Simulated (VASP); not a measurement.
# Gap, carriers and strain in KI, part 3 of 6

The runs below take KI at its given cell and follow the band edges through several levels. The start is a computed cell from the Materials Project.

VASP 6.6.1, plane waves and PAW; the level of theory is named at each step.

So far, least gap on mesh and path (eV): step 3 (bands on a dense mesh, LDA) 3.00; step 5 (bands with spin-orbit coupling, LDA, spin-orbit coupling) 2.93.

**7. Dielectric tensor, Born charges and zone-centre modes**

This step: LDA; plane waves and PAW (K_sv, I) (VASP 6.6.1).

Perturbation theory gives the screening, the Born charges and the zone-centre modes; it wants a tight threshold.

The input, INCAR:

```
SYSTEM = KI
PREC = Accurate
ENCUT = 400
EDIFF = 1E-08
NELM = 100
ISMEAR = 0
SIGMA = 0.02
LREAL = .FALSE.
ALGO = Normal
GGA = CA
NBANDS = 14
LORBIT = 11
LWAVE = .FALSE.
LCHARG = .FALSE.
KPAR = 4
IBRION = 8
LEPSILON = .TRUE.
```

The input, POSCAR:

```
KI
1.0
    4.2911970000      0.0000000000      0.0000000000
    0.0000000000      4.2911970000      0.0000000000
    0.0000000000      0.0000000000      4.2911970000
K I
1 1
Direct
    0.0000000000      0.0000000000      0.0000000000
    0.5000000000      0.5000000000      0.5000000000
```

The input, KPOINTS:

```
Automatic mesh
0
Gamma
10 10 10
0 0 0
```

PAW data sets: K_sv and I (LDA family, release 64).

On the command line:

```sh
mpirun -np 4 vasp_std
```

The program printed:

```text
[... set-up lines as in an earlier step ...]
 entering main loop
       N       E                     dE             d eps       ncg     rms          rms(c)
DAV:   1     0.757688461045E+02    0.75769E+02   -0.56730E+03  1568   0.797E+02
DAV:   2    -0.176419938178E+01   -0.77533E+02   -0.72736E+02  2022   0.214E+02
DAV:   3    -0.599033098592E+01   -0.42261E+01   -0.42105E+01  2304   0.421E+01
DAV:   4    -0.616915944767E+01   -0.17883E+00   -0.17877E+00  2382   0.833E+00
DAV:   5    -0.617115886585E+01   -0.19994E-02   -0.19993E-02  2270   0.881E-01    0.285E+00
DAV:   6    -0.607735364427E+01    0.93805E-01   -0.62472E-02  1988   0.198E+00    0.206E+00
DAV:   7    -0.605148233041E+01    0.25871E-01   -0.71273E-02  2030   0.170E+00    0.792E-01
DAV:   8    -0.605109691063E+01    0.38542E-03   -0.13711E-02  1834   0.911E-01    0.212E-01
DAV:   9    -0.605099838858E+01    0.98522E-04   -0.67104E-04  2174   0.183E-01    0.816E-02
DAV:  10    -0.605099921957E+01   -0.83099E-06   -0.11454E-04  2172   0.740E-02    0.362E-02
DAV:  11    -0.605099549787E+01    0.37217E-05   -0.12669E-05  2048   0.194E-02    0.111E-02
DAV:  12    -0.605099561600E+01   -0.11813E-06   -0.82065E-07  2030   0.522E-03    0.188E-02
DAV:  13    -0.605099564349E+01   -0.27490E-07   -0.20004E-07  1920   0.305E-03    0.563E-03
DAV:  14    -0.605099563654E+01    0.69526E-08   -0.16827E-08  2090   0.835E-04
   1 F= -.60509956E+01 E0= -.60509956E+01  d E =-.340857E-11
 Linear response reoptimize wavefunctions to high precision
DAV:   1    -0.605099563410E+01    0.24372E-08   -0.24076E-09  1930   0.307E-04
DAV:   2    -0.605099563410E+01    0.45475E-12   -0.16515E-10  1204   0.860E-05
 Linear response G [H, r] |phi>, progress :
  Direction:   1
       N       E                     dE             d eps       ncg     rms
RMM:   1    -0.531382931102E+02   -0.53138E+02    0.45326E+02  3186   0.916E+01
RMM:   2    -0.547882116021E+02   -0.16499E+01   -0.83341E+00  3061   0.197E+01
RMM:   3    -0.551448310016E+02   -0.35662E+00   -0.22203E+00  3498   0.627E+00
RMM:   4    -0.552016294490E+02   -0.56798E-01   -0.60121E-01  3689   0.236E+00
RMM:   5    -0.552186327494E+02   -0.17003E-01   -0.17667E-01  3637   0.108E+00
RMM:   6    -0.552221559711E+02   -0.35232E-02   -0.49042E-02  3698   0.582E-01
RMM:   7    -0.552241307273E+02   -0.19748E-02   -0.22375E-02  3695   0.311E-01
RMM:   8    -0.552242502274E+02   -0.11950E-03    0.46936E-02  3677   0.175E-01
RMM:   9    -0.552241936057E+02    0.56622E-04   -0.25460E-03  3621   0.887E-02
RMM:  10    -0.552242686234E+02   -0.75018E-04    0.20758E-02  3571   0.478E-02
RMM:  11    -0.552242643774E+02    0.42461E-05    0.66510E-04  3416   0.248E-02
RMM:  12    -0.552242764821E+02   -0.12105E-04    0.65723E-03  3336   0.144E-02
RMM:  13    -0.552242714890E+02    0.49931E-05   -0.14785E-04  3263   0.810E-03
RMM:  14    -0.552242740139E+02   -0.25250E-05    0.16690E-03  3117   0.519E-03
RMM:  15    -0.552242726173E+02    0.13967E-05   -0.44643E-05  3034   0.374E-03
RMM:  16    -0.552242731309E+02   -0.51363E-06    0.34948E-04  2844   0.286E-03
RMM:  17    -0.552242728657E+02    0.26516E-06   -0.41203E-05  2725   0.238E-03
RMM:  18    -0.552242729979E+02   -0.13217E-06    0.86023E-05  2565   0.207E-03
RMM:  19    -0.552242729191E+02    0.78749E-07    0.21995E-05  2482   0.188E-03
RMM:  20    -0.552242729256E+02   -0.64258E-08    0.35632E-05  2356   0.177E-03
RMM:  21    -0.552242729234E+02    0.21955E-08    0.25504E-05  2220   0.170E-03
RMM:  22    -0.552242728966E+02    0.26795E-07    0.67689E-06  2104   0.166E-03
RMM:  23    -0.552242728938E+02    0.27458E-08    0.31760E-05  2041   0.164E-03
 Linear response G [H, r] |phi>, progress :
  Direction:   2
       N       E                     dE             d eps       ncg     rms
RMM:   1    -0.577384333487E+02   -0.57738E+02    0.40153E+02  3192   0.907E+01
RMM:   2    -0.584663513591E+02   -0.72792E+00   -0.77701E+00  3056   0.193E+01
RMM:   3    -0.587652326772E+02   -0.29888E+00   -0.20201E+00  3568   0.594E+00
RMM:   4    -0.588073457983E+02   -0.42113E-01   -0.57417E-01  3720   0.216E+00
RMM:   5    -0.588213349239E+02   -0.13989E-01   -0.16189E-01  3701   0.101E+00
RMM:   6    -0.588239434151E+02   -0.26085E-02   -0.45623E-02  3766   0.536E-01
RMM:   7    -0.588252448523E+02   -0.13014E-02   -0.55047E-03  3769   0.282E-01
RMM:   8    -0.588253468590E+02   -0.10201E-03    0.27820E-02  3781   0.150E-01
RMM:   9    -0.588256105269E+02   -0.26367E-03   -0.98557E-03  3687   0.787E-02
RMM:  10    -0.588256122600E+02   -0.17331E-05    0.11654E-02  3650   0.427E-02
RMM:  11    -0.588256329802E+02   -0.20720E-04   -0.41170E-03  3459   0.232E-02
RMM:  12    -0.588256427236E+02   -0.97434E-05    0.47461E-03  3431   0.140E-02
RMM:  13    -0.588256401109E+02    0.26127E-05   -0.94628E-04  3335   0.801E-03
RMM:  14    -0.588256460735E+02   -0.59626E-05    0.13148E-03  3195   0.512E-03
RMM:  15    -0.588256440209E+02    0.20525E-05   -0.29398E-04  3039   0.343E-03
RMM:  16    -0.588256457874E+02   -0.17664E-05    0.29317E-04  2951   0.261E-03
RMM:  17    -0.588256451761E+02    0.61131E-06   -0.89648E-05  2812   0.207E-03
RMM:  18    -0.588256456360E+02   -0.45997E-06    0.86564E-05  2709   0.180E-03
RMM:  19    -0.588256454462E+02    0.18981E-06   -0.16243E-06  2584   0.163E-03
RMM:  20    -0.588256455632E+02   -0.11696E-06    0.28566E-06  2495   0.153E-03
RMM:  21    -0.588256455288E+02    0.34352E-07   -0.20359E-05  2370   0.148E-03
RMM:  22    -0.588256455845E+02   -0.55675E-07   -0.16525E-05  2251   0.144E-03
RMM:  23    -0.588256455754E+02    0.90584E-08   -0.19944E-05  2135   0.142E-03
 Linear response G [H, r] |phi>, progress :
  Direction:   3
       N       E                     dE             d eps       ncg     rms
RMM:   1    -0.647371081875E+02   -0.64737E+02    0.33951E+02  3093   0.877E+01
RMM:   2    -0.663545282230E+02   -0.16174E+01   -0.64842E+00  2861   0.175E+01
RMM:   3    -0.666174998402E+02   -0.26297E+00   -0.13805E+00  3333   0.513E+00
RMM:   4    -0.666418393452E+02   -0.24340E-01   -0.33223E-01  3481   0.164E+00
RMM:   5    -0.666514323854E+02   -0.95930E-02   -0.58343E-02  3448   0.666E-01
RMM:   6    -0.666529929725E+02   -0.15606E-02   -0.18063E-02  3541   0.344E-01
RMM:   7    -0.666536039883E+02   -0.61102E-03   -0.78035E-03  3531   0.172E-01
RMM:   8    -0.666538638501E+02   -0.25986E-03   -0.64440E-03  3456   0.836E-02
RMM:   9    -0.666538356722E+02    0.28178E-04    0.62764E-03  3376   0.440E-02
RMM:  10    -0.666538313767E+02    0.42955E-05    0.90983E-04  3312   0.247E-02
RMM:  11    -0.666538419295E+02   -0.10553E-04    0.26463E-03  3154   0.124E-02
RMM:  12    -0.666538408202E+02    0.11093E-05    0.97353E-05  3077   0.768E-03
[...]
RMM:  12    -0.567698413008E+00    0.15078E-05    0.14273E-05  8377   0.199E-03    0.668E-04
RMM:  13    -0.567695788075E+00    0.26249E-05    0.14815E-05  8011   0.105E-03    0.265E-04
RMM:  14    -0.567694993641E+00    0.79443E-06    0.61924E-06  7955   0.584E-04    0.390E-05
RMM:  15    -0.567695587385E+00   -0.59374E-06    0.43214E-06  6707   0.323E-04    0.151E-04
RMM:  16    -0.567694928837E+00    0.65855E-06    0.21636E-06  5839   0.211E-04    0.268E-05
RMM:  17    -0.567694887915E+00    0.40922E-07    0.14370E-06  4489   0.149E-04    0.211E-05
RMM:  18    -0.567694842366E+00    0.45548E-07    0.61295E-07  4097   0.126E-04    0.148E-05
RMM:  19    -0.567694730537E+00    0.11183E-06    0.39551E-07  4164   0.116E-04    0.887E-06
 change of polarisation eV/A/(eV/A) component  1 :     1.026    -0.045    -0.007
 dielectric tensor                  component  1 :     3.351    -0.104    -0.016
 Linear response to external field, progress :
  Direction:   2
       N       E                     dE             d eps       ncg     rms          rms(c)
RMM:   1    -0.586066150524E+00   -0.58607E+00   -0.13216E+00  7937   0.351E+00
RMM:   2    -0.608516118275E+00   -0.22450E-01   -0.69150E-02  7129   0.948E-01    0.174E+00
RMM:   3    -0.540910435802E+00    0.67606E-01   -0.89496E-02  6504   0.134E+00    0.808E-01
RMM:   4    -0.550676342230E+00   -0.97659E-02   -0.81162E-02  6762   0.121E+00    0.199E-01
RMM:   5    -0.564974434961E+00   -0.14298E-01   -0.11867E-02  7461   0.442E-01    0.423E-02
RMM:   6    -0.567003027973E+00   -0.20286E-02   -0.32978E-03  7922   0.178E-01    0.348E-02
RMM:   7    -0.567391963003E+00   -0.38894E-03   -0.93107E-04  7965   0.726E-02    0.283E-02
RMM:   8    -0.567650391220E+00   -0.25843E-03   -0.53843E-04  7602   0.370E-02    0.889E-03
RMM:   9    -0.567709599983E+00   -0.59209E-04    0.19554E-06  8125   0.189E-02    0.188E-03
RMM:  10    -0.567706476996E+00    0.31230E-05   -0.18202E-05  8503   0.850E-03    0.180E-03
RMM:  11    -0.567699559270E+00    0.69177E-05    0.30046E-05  8018   0.418E-03    0.253E-04
RMM:  12    -0.567698756728E+00    0.80254E-06    0.19971E-05  8327   0.206E-03    0.695E-04
RMM:  13    -0.567696101742E+00    0.26550E-05    0.17519E-05  7973   0.107E-03    0.323E-04
RMM:  14    -0.567695069686E+00    0.10321E-05    0.75499E-06  7902   0.610E-04    0.528E-05
RMM:  15    -0.567695465513E+00   -0.39583E-06    0.53341E-06  6748   0.331E-04    0.117E-04
RMM:  16    -0.567695005940E+00    0.45957E-06    0.26825E-06  5647   0.208E-04    0.333E-05
RMM:  17    -0.567694851808E+00    0.15413E-06    0.16407E-06  4713   0.151E-04    0.942E-06
 change of polarisation eV/A/(eV/A) component  2 :    -0.045     1.026    -0.007
 dielectric tensor                  component  2 :    -0.104     3.351    -0.016
 Linear response to external field, progress :
  Direction:   3
       N       E                     dE             d eps       ncg     rms          rms(c)
RMM:   1    -0.586065974466E+00   -0.58607E+00   -0.13216E+00  7933   0.351E+00
RMM:   2    -0.608515594864E+00   -0.22450E-01   -0.69149E-02  7123   0.949E-01    0.174E+00
RMM:   3    -0.540908607882E+00    0.67607E-01   -0.89459E-02  6513   0.134E+00    0.808E-01
RMM:   4    -0.550672183015E+00   -0.97636E-02   -0.81101E-02  6769   0.121E+00    0.199E-01
RMM:   5    -0.564980132478E+00   -0.14308E-01   -0.11880E-02  7465   0.442E-01    0.423E-02
RMM:   6    -0.567003399569E+00   -0.20233E-02   -0.33080E-03  7929   0.177E-01    0.348E-02
RMM:   7    -0.567393930850E+00   -0.39053E-03   -0.97520E-04  7965   0.724E-02    0.285E-02
RMM:   8    -0.567645967704E+00   -0.25204E-03   -0.32679E-04  7609   0.370E-02    0.925E-03
RMM:   9    -0.567709297707E+00   -0.63330E-04    0.27614E-05  8120   0.191E-02    0.179E-03
RMM:  10    -0.567707627971E+00    0.16697E-05   -0.22353E-05  8508   0.866E-03    0.192E-03
RMM:  11    -0.567700451395E+00    0.71766E-05    0.36824E-05  7989   0.426E-03    0.250E-04
RMM:  12    -0.567699042661E+00    0.14087E-05    0.20074E-05  8342   0.209E-03    0.710E-04
RMM:  13    -0.567696614695E+00    0.24280E-05    0.20268E-05  8009   0.107E-03    0.418E-04
RMM:  14    -0.567694999146E+00    0.16155E-05    0.73748E-06  7887   0.609E-04    0.549E-05
RMM:  15    -0.567695522717E+00   -0.52357E-06    0.65525E-06  7036   0.331E-04    0.112E-04
RMM:  16    -0.567694993270E+00    0.52945E-06    0.22167E-06  5873   0.213E-04    0.306E-05
RMM:  17    -0.567694792361E+00    0.20091E-06    0.21812E-06  4764   0.155E-04    0.878E-06
 change of polarisation eV/A/(eV/A) component  3 :    -0.026    -0.027     1.026
 dielectric tensor                  component  3 :    -0.059    -0.061     3.351
 Linear response DOF=           2
 Linear response progress:
  Degree of freedom:   1/  2
       N       E                     dE             d eps       ncg     rms          rms(c)
RMM:   1    -0.309078012515E+00   -0.30908E+00    0.18967E-01  5206   0.391E+00
RMM:   2    -0.308076171962E+00    0.10018E-02   -0.29335E-02  6296   0.101E+00    0.368E-02
RMM:   3    -0.310183147306E+00   -0.21070E-02   -0.43798E-03  7269   0.299E-01    0.398E-02
RMM:   4    -0.310279896583E+00   -0.96749E-04   -0.16079E-04  7650   0.565E-02    0.337E-02
RMM:   5    -0.310280644407E+00   -0.74782E-06   -0.28796E-05  7116   0.330E-02    0.382E-03
RMM:   6    -0.310286770590E+00   -0.61262E-05   -0.62430E-06  8102   0.961E-03    0.168E-03
RMM:   7    -0.310291916806E+00   -0.51462E-05   -0.10445E-06  8138   0.384E-03    0.102E-03
RMM:   8    -0.310293691463E+00   -0.17747E-05   -0.28262E-07  8064   0.178E-03    0.114E-04
RMM:   9    -0.310293596545E+00    0.94918E-07    0.36693E-07  8500   0.898E-04    0.123E-04
RMM:  10    -0.310293659073E+00   -0.62528E-07    0.33197E-07  8671   0.453E-04    0.861E-05
RMM:  11    -0.310293327679E+00    0.33139E-06    0.82122E-08  8060   0.289E-04    0.271E-05
RMM:  12    -0.310293329840E+00   -0.21610E-08    0.19847E-07  8384   0.190E-04    0.186E-05
RMM:  13    -0.310293288920E+00    0.40920E-07    0.35361E-08  8617   0.133E-04    0.153E-05
RMM:  14    -0.310293332412E+00   -0.43492E-07    0.74987E-08  8211   0.103E-04    0.262E-05
RMM:  15    -0.310293278901E+00    0.53511E-07    0.15964E-08  7755   0.875E-05    0.138E-05
RMM:  16    -0.310293241243E+00    0.37658E-07    0.23827E-08  8020   0.760E-05    0.861E-06
RMM:  17    -0.310293237114E+00    0.41285E-08    0.19437E-09  6928   0.682E-05    0.748E-06
 first order change of Fermi-energy   0.17831E-03
 force on displaced ion       1 direction 1 :  -0.352   0.000  -0.000
 Born effective charge ion    1 direction 1 :   1.257   0.000   0.000
 Linear response progress:
  Degree of freedom:   2/  2
       N       E                     dE             d eps       ncg     rms          rms(c)
RMM:   1    -0.851771021940E-01   -0.85177E-01    0.57075E-02  7596   0.945E-01
RMM:   2    -0.852401827393E-01   -0.63081E-04   -0.21403E-03  6589   0.230E-01    0.333E-02
RMM:   3    -0.854883871813E-01   -0.24820E-03   -0.20211E-04  6586   0.627E-02    0.230E-02
RMM:   4    -0.857123685043E-01   -0.22398E-03   -0.42985E-05  6727   0.280E-02    0.714E-03
RMM:   5    -0.857849962811E-01   -0.72628E-04   -0.67755E-06  7094   0.108E-02    0.267E-03
RMM:   6    -0.857829283229E-01    0.20680E-05   -0.98343E-07  7276   0.442E-03    0.960E-04
RMM:   7    -0.857799814582E-01    0.29469E-05   -0.71845E-07  7708   0.155E-03    0.281E-04
RMM:   8    -0.857799939653E-01   -0.12507E-07    0.27478E-06  8073   0.638E-04    0.126E-04
RMM:   9    -0.857795399118E-01    0.45405E-06   -0.37050E-07  8004   0.292E-04    0.116E-04
RMM:  10    -0.857797666080E-01   -0.22670E-06    0.17921E-06  8117   0.158E-04    0.201E-05
RMM:  11    -0.857796987488E-01    0.67859E-07   -0.29234E-07  8257   0.836E-05    0.707E-06
RMM:  12    -0.857796924554E-01    0.62933E-08    0.32189E-07  8385   0.484E-05    0.722E-06
RMM:  13    -0.857796883944E-01    0.40611E-08    0.42992E-09  7888   0.329E-05    0.325E-06
 first order change of Fermi-energy   0.11237E-03
 force on displaced ion       2 direction 1 :  -0.352  -0.000   0.000
 Born effective charge ion    2 direction 1 :  -1.257   0.000   0.000
 Born effective charges drift removed
 Linear response finished
```

Run time: 2.5 min. Hardware: 4 MPI ranks of Intel Xeon Platinum 8488C (Sapphire Rapids), shared host; peak memory 1.5 GiB; 10 min of CPU time.

From OUTCAR (step 7):

```text
   k-points           NKPTS =     56   k-points in BZ     NKDIM =     56   number of bands    NBANDS=     14

   NELECT =      16.0000    total number of electrons

  Total       -0.8299356     -0.8299356     -0.8299356     -0.0000000     -0.0000000      0.0000000
  in kB      -16.8275010    -16.8275010    -16.8275010     -0.0000000     -0.0000000      0.0000000
  external PRESSURE =     -16.8275010 kB  Pullay stress =       0.0000000 kB

 MACROSCOPIC STATIC DIELECTRIC TENSOR (including local field effects in DFT)
 ------------------------------------------------------
           3.350597    -0.000000     0.000000
          -0.000000     3.350597     0.000000
          -0.000000    -0.000000     3.350597
 ------------------------------------------------------

 PIEZOELECTRIC TENSOR (including local field effects)  for field in x, y, z        (C/m^2)
          XX          YY          ZZ          XY          YZ          ZX
  --------------------------------------------------------------------------------
  x     0.00000     0.00000     0.00000     0.00000     0.00000     0.00000
  y     0.00000     0.00000     0.00000     0.00000     0.00000     0.00000
  z     0.00000     0.00000     0.00000     0.00000     0.00000     0.00000

 BORN EFFECTIVE CHARGES (including local field effects) (in |e|, cummulative output)
 ---------------------------------------------------------------------------------
 ion    1
    1     1.25725     0.00000     0.00000
    2    -0.00000     1.25725     0.00000
    3     0.00000     0.00000     1.25725
 ion    2
    1    -1.25725    -0.00000     0.00000
    2     0.00000    -1.25725     0.00000
    3     0.00000     0.00000    -1.25725

 Eigenvectors and eigenvalues of the dynamical matrix
 ----------------------------------------------------

   1 f  =    1.696363 THz    10.658561 2PiTHz   56.584570 cm-1     7.015589 meV
             X         Y         Z           dx          dy          dz
      0.000000  0.000000  0.000000    -0.874306    0.000000   -0.000000
      2.145599  2.145599  2.145599     0.485375   -0.000000    0.000000

   2 f  =    1.696363 THz    10.658561 2PiTHz   56.584570 cm-1     7.015589 meV
             X         Y         Z           dx          dy          dz
      0.000000  0.000000  0.000000     0.000000    0.874306   -0.000000
      2.145599  2.145599  2.145599    -0.000000   -0.485375    0.000000

   3 f  =    1.696363 THz    10.658561 2PiTHz   56.584570 cm-1     7.015589 meV
             X         Y         Z           dx          dy          dz
      0.000000  0.000000  0.000000    -0.000000    0.000000    0.874306
      2.145599  2.145599  2.145599     0.000000    0.000000   -0.485375

   4 f/i=    0.000124 THz     0.000778 2PiTHz    0.004131 cm-1     0.000512 meV
             X         Y         Z           dx          dy          dz
      0.000000  0.000000  0.000000     0.000000   -0.000000   -0.485375
      2.145599  2.145599  2.145599    -0.000000    0.000000   -0.874306

   5 f/i=    0.000124 THz     0.000778 2PiTHz    0.004131 cm-1     0.000512 meV
             X         Y         Z           dx          dy          dz
      0.000000  0.000000  0.000000     0.485375   -0.000000   -0.000000
      2.145599  2.145599  2.145599     0.874306    0.000000    0.000000

   6 f/i=    0.000124 THz     0.000778 2PiTHz    0.004131 cm-1     0.000512 meV
             X         Y         Z           dx          dy          dz
      0.000000  0.000000  0.000000    -0.000000    0.485375   -0.000000
      2.145599  2.145599  2.145599     0.000000    0.874306    0.000000

 MACROSCOPIC STATIC DIELECTRIC TENSOR IONIC CONTRIBUTION
 ------------------------------------------------------
          10.284509    -0.000000     0.000000
          -0.000000    10.284509    -0.000000
           0.000000    -0.000000    10.284509
 ------------------------------------------------------

 ELASTIC MODULI CONTR FROM IONIC RELAXATION (kBar)
 Direction    XX          YY          ZZ          XY          YZ          ZX
 --------------------------------------------------------------------------------
 XX           0.0000      0.0000      0.0000      0.0000      0.0000      0.0000
 YY           0.0000      0.0000      0.0000      0.0000      0.0000      0.0000
 ZZ           0.0000      0.0000      0.0000      0.0000      0.0000      0.0000
 XY           0.0000      0.0000      0.0000      0.0000      0.0000      0.0000
 YZ           0.0000      0.0000      0.0000      0.0000      0.0000      0.0000
 ZX           0.0000      0.0000      0.0000      0.0000      0.0000      0.0000
 --------------------------------------------------------------------------------

 PIEZOELECTRIC TENSOR IONIC CONTR  for field in x, y, z        (C/m^2)
          XX          YY          ZZ          XY          YZ          ZX
  --------------------------------------------------------------------------------
  x     0.00000     0.00000     0.00000     0.00000     0.00000     0.00000
  y     0.00000     0.00000     0.00000     0.00000     0.00000     0.00000
  z     0.00000     0.00000     0.00000     0.00000     0.00000     0.00000

[... 8 parts as in an earlier step ...]

[... 3 further parts left out ...]
```

Energies printed during the response cycles are not total energies of the cell.

This step gave:

| Item | Value |
| --- | --- |
| bands | 14 |
| irreducible k-points | 56 |
| pressure of the cell | -1.683 GPa |
| largest force of the cell | 0 eV/Å |
| Fermi energy | 0.7565 eV |
| gap on the k-mesh | 2.998 eV |
| least direct gap on the k-mesh | 3.368 eV |

Electronic dielectric tensor with local fields:

```
3.35 0.00 0.00
0.00 3.35 0.00
0.00 0.00 3.35
```

Ionic part of the static dielectric tensor:

```
10.28  0.00  0.00
 0.00 10.28  0.00
 0.00  0.00 10.28
```

Born effective charge (e), principal values of the symmetric part by kind of site:

```tsv
atom	atoms with these values	low	middle	high	mean
K1	1	1.26	1.26	1.26	1.26
I2	1	-1.26	-1.26	-1.26	-1.26
```

In full for K1:

```
1.26 0.00 0.00
0.00 1.26 0.00
0.00 0.00 1.26
```

Infrared lines, with heights relative to the strongest:

```tsv
position (cm⁻¹)	lines merged	squared mode dipole, relative
57	3	100
```

(Part 3 of 6 ends here.)

[Lines on the potential files, build, host, timing and source positions are cut from VASP's logs without a mark.]

[Logs are printed without paths, hosts, clocks, repeated set-up lines and the standing remarks that a program may print on its own settings, such as how far it seeks lower states.]

[Hosts, paths, dates, database ids (printed as entryN), source tags and the programs' standing remarks are cut or masked in the printed files.]

[In band tables of VASP the shares of atoms and orbitals are scaled to a sum of 1 inside the atoms' spheres.]
